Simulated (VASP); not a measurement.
# SrCu2O3 (Pmmn) in VASP: single point with r2SCAN

Aim: the single point of SrCu2O3 with r2SCAN.

Program: VASP 6.6.1. These are calculated values, not measurements. Logs are shortened: lines on timing, memory, paths and dates and some standing lists are left out, and cuts for length are marked.

### Step 1. The cell of the first run

The structure is orthorhombic, space group Pmmn (No. 59). The conventional cell has a = 3.890 Å, b = 10.642 Å, c = 3.285 Å, α = 90.00°, β = 90.00°, γ = 90.00°. Cu (site symmetry m) has 5 O at 1.93 to 2.35 Å within 2.6 Å. Within 3.5 Å of Sr (site symmetry mm2) lie 8 O at 2.45 to 2.69 Å and 10 Cu at 3.13 to 3.41 Å and 2 Sr at 3.29 Å. O (site symmetry m) has 4 Cu at 1.95 to 2.35 Å and 2 Sr at 2.51 to 2.69 Å and 4 O at 2.72 to 2.81 Å within 2.9 Å. Within 2.7 Å of O (site symmetry mm2) lie 2 Cu at 1.93 Å and 4 Sr at 2.45 to 2.65 Å.

### Step 2. Single point, r2SCAN

File POSCAR:

```
SrCu2O3
1.0
   10.6415520000      0.0000000000      0.0000000000
    0.0000000000      3.8904670000      0.0000000000
    0.0000000000      0.0000000000      3.2852210000
Cu Sr O
4 2 6
Direct
    0.0702474200      0.7500000000      0.7837225193
    0.4297525800      0.7500000000      0.7837225193
    0.5702474200      0.2500000000      0.2162774807
    0.9297525800      0.2500000000      0.2162774807
    0.2500000000      0.2500000000      0.2476333902
    0.7500000000      0.7500000000      0.7523666098
    0.0612149711      0.2500000000      0.7901682705
    0.4387850289      0.2500000000      0.7901682705
    0.5612149711      0.7500000000      0.2098317295
    0.9387850289      0.7500000000      0.2098317295
    0.2500000000      0.7500000000      0.7020338696
    0.7500000000      0.2500000000      0.2979661304
```

File INCAR.step1:

```
PREC = Accurate ; ENCUT = 520
ISMEAR = -1 ; SIGMA = 0.0287
LREAL = F ; LASPH = T
NELM = 80 ; NBANDS = 62
GGA = PE ; ALGO = Normal
EDIFF = 1E-4 ; LWAVE = T
LCHARG = F
```

File INCAR.step2:

```
PREC = Accurate ; ENCUT = 520
EDIFF = 1E-6 ; ISMEAR = -1
SIGMA = 0.0287 ; LREAL = F
LASPH = T ; NELM = 80
ALGO = Normal ; ISIF = 2
LWAVE = F ; LCHARG = F
METAGGA = R2SCAN ; LMIXTAU = T
NBANDS = 62 ; ISTART = 1
```

File KPOINTS:

```
regular mesh
0
Gamma
  2 6 7
```

Potentials or basis: VASP PAW PBE potentials, release 64 (Cu, Sr_sv, O).

Command:

```console
cat potpaw_PBE.64/Cu/POTCAR potpaw_PBE.64/Sr_sv/POTCAR potpaw_PBE.64/O/POTCAR > POTCAR
cp INCAR.step1 INCAR
mpirun -np 1 vasp_std > vasp.out
cp INCAR.step2 INCAR
mpirun -np 1 vasp_std > vasp.out
```

OUTCAR:

```text
PREC = Accurate
   ENCUT = 520
   EDIFF = 1E-6
   ISMEAR = -1
   LREAL = F
   LASPH = T
   NELM = 80
   ISIF = 2
   METAGGA = R2SCAN
   ISTART = 1

 ion  position               nearest neighbor table
   1  0.070  0.750  0.784-  11 1.93   7 1.95   7 1.95  10 1.98  10 2.35   5 3.13   5 3.13   5 3.25
                             5 3.25   6 3.41
   2  0.430  0.750  0.784-  11 1.93   8 1.95   8 1.95   9 1.98   9 2.35   5 3.13   5 3.13   5 3.25
                             5 3.25   6 3.41
   3  0.570  0.250  0.216-  12 1.93   9 1.95   9 1.95   8 1.98   8 2.35   6 3.13   6 3.13   6 3.25
                             6 3.25   5 3.41
   4  0.930  0.250  0.216-  12 1.93  10 1.95  10 1.95   7 1.98   7 2.35   6 3.13   6 3.13   6 3.25
                             6 3.25   5 3.41
   5  0.250  0.250  0.248-  11 2.45  11 2.45   7 2.51   8 2.51  11 2.65  11 2.65   7 2.69   8 2.69
                             1 3.13   2 3.13   1 3.13   2 3.13   1 3.25   2 3.25   1 3.25   2 3.25
   6  0.750  0.750  0.752-  12 2.45  12 2.45   9 2.51  10 2.51  12 2.65  12 2.65   9 2.69  10 2.69
                             4 3.13   3 3.13   4 3.13   3 3.13   3 3.25   4 3.25   3 3.25   4 3.25
   7  0.061  0.250  0.790-   1 1.95   1 1.95   4 1.98   4 2.35   5 2.51   5 2.69
   8  0.439  0.250  0.790-   2 1.95   2 1.95   3 1.98   3 2.35   5 2.51   5 2.69
   9  0.561  0.750  0.210-   3 1.95   3 1.95   2 1.98   2 2.35   6 2.51   6 2.69
  10  0.939  0.750  0.210-   4 1.95   4 1.95   1 1.98   1 2.35   6 2.51   6 2.69
  11  0.250  0.750  0.702-   1 1.93   2 1.93   5 2.45   5 2.45   5 2.65   5 2.65
  12  0.750  0.250  0.298-   3 1.93   4 1.93   6 2.45   6 2.45   6 2.65   6 2.65

  LATTYP: Found a simple orthorhombic cell.
 ALAT       =     3.2852210000
 B/A-ratio  =     1.1842329633
 C/A-ratio  =     3.2392195228

  Lattice vectors:

 A1 = (   0.0000000000,   0.0000000000,  -3.2852210000)
 A2 = (   0.0000000000,   3.8904670000,   0.0000000000)
 A3 = (  10.6415520000,   0.0000000000,   0.0000000000)

Analysis of symmetry for initial positions (statically):
=====================================================================
 Subroutine PRICEL returns:
 Original cell was already a primitive cell.

 Routine SETGRP: Setting up the symmetry group for a
 simple orthorhombic supercell.

 Subroutine GETGRP returns: Found  8 space group operations
 (whereof  2 operations were pure point group operations)
 out of a pool of  8 trial point group operations.

The static configuration has the point symmetry S_2 .
 The point group associated with its full space group is D_2h.

Analysis of symmetry for dynamics (positions and initial velocities):
=====================================================================
 Subroutine PRICEL returns:
 Original cell was already a primitive cell.

 Routine SETGRP: Setting up the symmetry group for a
 simple orthorhombic supercell.

 Subroutine GETGRP returns: Found  8 space group operations
 (whereof  2 operations were pure point group operations)
 out of a pool of  8 trial point group operations.

The dynamic configuration has the point symmetry S_2 .
 The point group associated with its full space group is D_2h.

 Subroutine INISYM returns: Found  8 space group operations
 (whereof  2 operations are pure point group operations),
 and found     1 'primitive' translations

----------------------------------------------------------------------------------------

                                     Primitive cell

  volume of cell :     136.0101

  direct lattice vectors                    reciprocal lattice vectors
    10.641552000  0.000000000  0.000000000     0.093971255  0.000000000  0.000000000
     0.000000000  3.890467000  0.000000000     0.000000000  0.257038551  0.000000000
     0.000000000  0.000000000  3.285221000     0.000000000  0.000000000  0.304393525

  length of vectors
    10.641552000  3.890467000  3.285221000     0.093971255  0.257038551  0.304393525

  position of ions in fractional coordinates (direct lattice)
     0.070247420  0.750000000  0.783722519
     0.429752580  0.750000000  0.783722519
     0.570247420  0.250000000  0.216277481
     0.929752580  0.250000000  0.216277481
     0.250000000  0.250000000  0.247633390
     0.750000000  0.750000000  0.752366610
     0.061214971  0.250000000  0.790168270
     0.438785029  0.250000000  0.790168270
     0.561214971  0.750000000  0.209831730
     0.938785029  0.750000000  0.209831730
     0.250000000  0.750000000  0.702033870
     0.750000000  0.250000000  0.297966130
[... 28 lines left out ...]
     0.000000000  0.042839758  0.000000000     0.000000000  0.166666667  0.000000000
     0.000000000  0.000000000  0.043484789     0.000000000  0.000000000  0.142857143

  Length of vectors
     0.046985628  0.042839758  0.043484789

  Shift w.r.t. Gamma in fractional coordinates (k-lattice)
     0.000000000  0.000000000  0.000000000

 Subroutine IBZKPT returns following result:
 ===========================================

 Found     32 irreducible k-points:

 Following reciprocal coordinates:
            Coordinates               Weight
  0.000000  0.000000  0.000000      1.000000
  0.500000  0.000000  0.000000      1.000000
  0.000000  0.166667  0.000000      2.000000
  0.500000  0.166667  0.000000      2.000000
  0.000000  0.333333  0.000000      2.000000
  0.500000  0.333333  0.000000      2.000000
[... 16 lines left out ...]
  0.000000  0.500000  0.285714      2.000000
  0.500000  0.500000  0.285714      2.000000
 [... further k-points ...]
   k-points           NKPTS =     32   k-points in BZ     NKDIM =     32   number of bands    NBANDS=     62
   number of dos      NEDOS =    301   number of ions     NIONS =     12
   total plane-waves  NPLWV =  57600
   dimension x,y,z NGX =    80 NGY =   30 NGZ =   24
   dimension x,y,z NGXF=   160 NGYF=   60 NGZF=   48
   ions per type =               4   2   6
   NGX,Y,Z   is equivalent  to a cutoff of  12.50, 12.82, 12.15 a.u.
   NGXF,Y,Z  is equivalent  to a cutoff of  25.00, 25.64, 24.29 a.u.
 SYSTEM =  unknown system
   PREC   = accura    normal or accurate (medium, high low for compatibility)
   ISTART =      1    job   : 0-new  1-cont  2-samecut
   ICHARG =      0    charge: 1-file 2-atom 10-const
   ISPIN  =      1    spin polarized calculation?
   LNONCOLLINEAR =      F non collinear calculations
   LSORBIT =      F    spin-orbit coupling
   LASPH  =      T    aspherical Exc in radial PAW
   ENCUT  =  520.0 eV  38.22 Ry    6.18 a.u.  19.79  7.23  6.11*2*pi/ulx,y,z
   NELM   =     80;   NELMIN=  2; NELMDL=  0     # of ELM steps
   EDIFF  = 0.1E-05   stopping-criterion for ELM
   LREAL  =      F    real-space projection
   EDIFFG = 0.1E-04   stopping-criterion for IOM
   NSW    =      0    number of steps for IOM
   IBRION =     -1    ionic relax: 0-MD 1-quasi-New 2-CG
   NFREE  =      0    steps in history (QN), initial steepest desc. (CG)
   ISIF   =      2    stress and relaxation
   ISYM   =      2    0-nonsym 1-usesym 2-fastsym
   POTIM  = 0.5000    time-step for ionic-motion
   TEBEG  =    0.0;   TEEND  =   0.0 temperature during run
   PSTRESS=    0.0 pullay stress
   NELECT =     100.0000    total number of electrons
   NUPDOWN=      -1.0000    fix difference up-down
   EMIN   =  10.00;   EMAX   =-10.00  energy-range for DOS
   EFERMI =   0.00;   METHOD = LEGACY
   ISMEAR =    -1;   SIGMA  =   0.03  broadening in eV -4-tet -1-fermi 0-gaus
   EFERMI_NEDOS =   21; number of points for ismear=-14 and -15
   IALGO  =     38    algorithm
   IMIX   =      4    mixing-type and parameters
     AMIX     =   0.40;   BMIX     =  1.00
     AMIX_MAG =   1.60;   BMIX_MAG =  1.00
  volume/ion in A,a.u.               =      11.33        76.49
  Fermi-wavevector in a.u.,A,eV,Ry     =   1.477580  2.792222 29.704828  2.183243
  Thomas-Fermi vector in A             =   2.591967
   LORBIT       =      0    0 simple, 1 ext, 2 COOP (PROOUT), +10 PAW based schemes
   METAGGA = R2SCAN    functional components
   LHFCALC =     F    Hartree Fock is set to
   AEXX    =    0.0000 exact exchange contribution
   IVDW    =     0    specifies the selected vdW correction
   LEPSILON=     F    determine dielectric tensor
   LRPA    =     F    only Hartree local field effects (RPA)
 non-spin polarized calculation
  energy-cutoff  :      520.00
  volume of cell :      136.01
 maximum number of plane-waves:      3692
 NGX is ok and might be reduce to    80
   NGX = 39   NGY = 15   NGZ = 13

 number of electron     100.0000031 magnetization

 Free energy of the ion-electron system (eV)
  ---------------------------------------------------
  ext. energy  EPLUGINS =         0.00000000
  ---------------------------------------------------
  free energy    TOTEN  =      -126.53907074 eV

  energy without entropy =     -126.51108194  energy(sigma->0) =     -126.52507634

 E-fermi :   4.8937     XC(G=0): -12.2721

 val. band max:        4.8808594616   @ k =   0.5000   0.1667   0.2857
 cond. band min:       4.8941214141   @ k =   0.5000   0.3333   0.2857
 fundamental gap:      0.0132619525
 Fermi energy:         4.8936996388

 k-point     1 :       0.0000    0.0000    0.0000
  band No.  band energies     occupation
      1     -29.7964      2.00000
      2     -29.7954      2.00000
      3     -15.4627      2.00000
      4     -15.2507      2.00000
      5     -14.5365      2.00000
      6     -14.2940      2.00000
[... 1549 lines left out ...]
     61      13.7711      0.00000
     62      13.7815      0.00000

 [... further k-points ...]

------------------------ aborting loop because EDIFF is reached ----------------------------------------

  FORCE on cell =-STRESS in cart. coord.  units (eV):
  Direction    XX          YY          ZZ          XY          YZ          ZX
  --------------------------------------------------------------------------------------
  -------------------------------------------------------------------------------------
  Total        7.1612398      6.8577701      7.8072122      0.0000000     -0.0000000      0.0000000
  in kB       84.3582381     80.7834144     91.9676879      0.0000000     -0.0000000      0.0000000
  external PRESSURE =      85.7031135 kB  Pullay stress =       0.0000000 kB

 VOLUME and BASIS-vectors are now :
 -----------------------------------------------------------------------------
  energy-cutoff  :      520.00
  volume of cell :      136.01
      direct lattice vectors                 reciprocal lattice vectors
    10.641552000  0.000000000  0.000000000     0.093971255  0.000000000  0.000000000
     0.000000000  3.890467000  0.000000000     0.000000000  0.257038551  0.000000000
     0.000000000  0.000000000  3.285221000     0.000000000  0.000000000  0.304393525

 POSITION                                       TOTAL-FORCE (eV/Angst)
 -----------------------------------------------------------------------------------
      0.74754      2.91785      2.57470        -0.036744     -0.000000     -0.036232
      4.57323      2.91785      2.57470         0.036744      0.000000     -0.036232
      6.06832      0.97262      0.71052        -0.036744     -0.000000      0.036232
      9.89401      0.97262      0.71052         0.036744      0.000000      0.036232
      2.66039      0.97262      0.81353        -0.000000     -0.000000      0.004012
      7.98116      2.91785      2.47169        -0.000000     -0.000000     -0.004012
      0.65142      0.97262      2.59588        -0.002077      0.000000     -0.035003
      4.66935      0.97262      2.59588         0.002077     -0.000000     -0.035003
      5.97220      2.91785      0.68934        -0.002077     -0.000000      0.035003
      9.99013      2.91785      0.68934         0.002077      0.000000      0.035003
      2.66039      2.91785      2.30634        -0.000000     -0.000000      0.008391
      7.98116      0.97262      0.97888         0.000000      0.000000     -0.008391
 -----------------------------------------------------------------------------------
    total drift:                               -0.000000      0.000000     -0.000000

  FREE ENERGIE OF THE ION-ELECTRON SYSTEM (eV)
  ---------------------------------------------------
  free  energy   TOTEN  =      -126.5390707435 eV

  energy  without entropy=     -126.5110819449  energy(sigma->0) =     -126.52507634
```

Run time: 23 min. Hardware: 1 thread of Intel Xeon 8259CL, shared host; peak memory 0.39 GiB.

Results:

```
Free energy            : -126.5391 eV
Pressure               : 8.6 GPa
Largest force          : 0.052 eV/Å
Band gap on the k mesh : zero (bands 50 and 51 overlap by 1.14 eV)
```

Forces on the atoms (eV/Å):
```
Cu  -0.037  0.000 -0.036
Cu   0.037  0.000 -0.036
Cu  -0.037  0.000  0.036
Cu   0.037  0.000  0.036
Sr   0.000  0.000  0.004
Sr   0.000  0.000 -0.004
O   -0.002  0.000 -0.035
O    0.002  0.000 -0.035
O   -0.002  0.000  0.035
O    0.002  0.000  0.035
O    0.000  0.000  0.008
O    0.000  0.000 -0.008
```

Stress tensor (GPa, compression positive):
```
8.44 0.00 0.00
0.00 8.08 0.00
0.00 0.00 9.20
```

Levels at points of the mesh, in eV from the Fermi level:
| k point | band 48 | band 49 | band 50 | band 51 | band 52 | band 53 |
| --- | --- | --- | --- | --- | --- | --- |
| (0.00, 0.00, 0.00) | -1.00 | -0.86 | -0.78 | -0.53 | -0.49 | 2.47 |
| (0.50, 0.00, 0.00) | -1.23 | -0.63 | -0.63 | -0.59 | -0.59 | 3.00 |
| (0.00, 0.50, 0.00) | -0.54 | 0.13 | 0.13 | 1.03 | 1.03 | 5.44 |
| (0.50, 0.50, 0.00) | -0.57 | 0.20 | 0.20 | 0.98 | 0.98 | 5.45 |

Caveat: the cell stands under pressure; the PAW data sets were made with another functional, which shifts forces and pressure a little; semilocal functionals often make such compounds metallic where correlation or magnetic order opens a gap, which also shifts bond lengths.
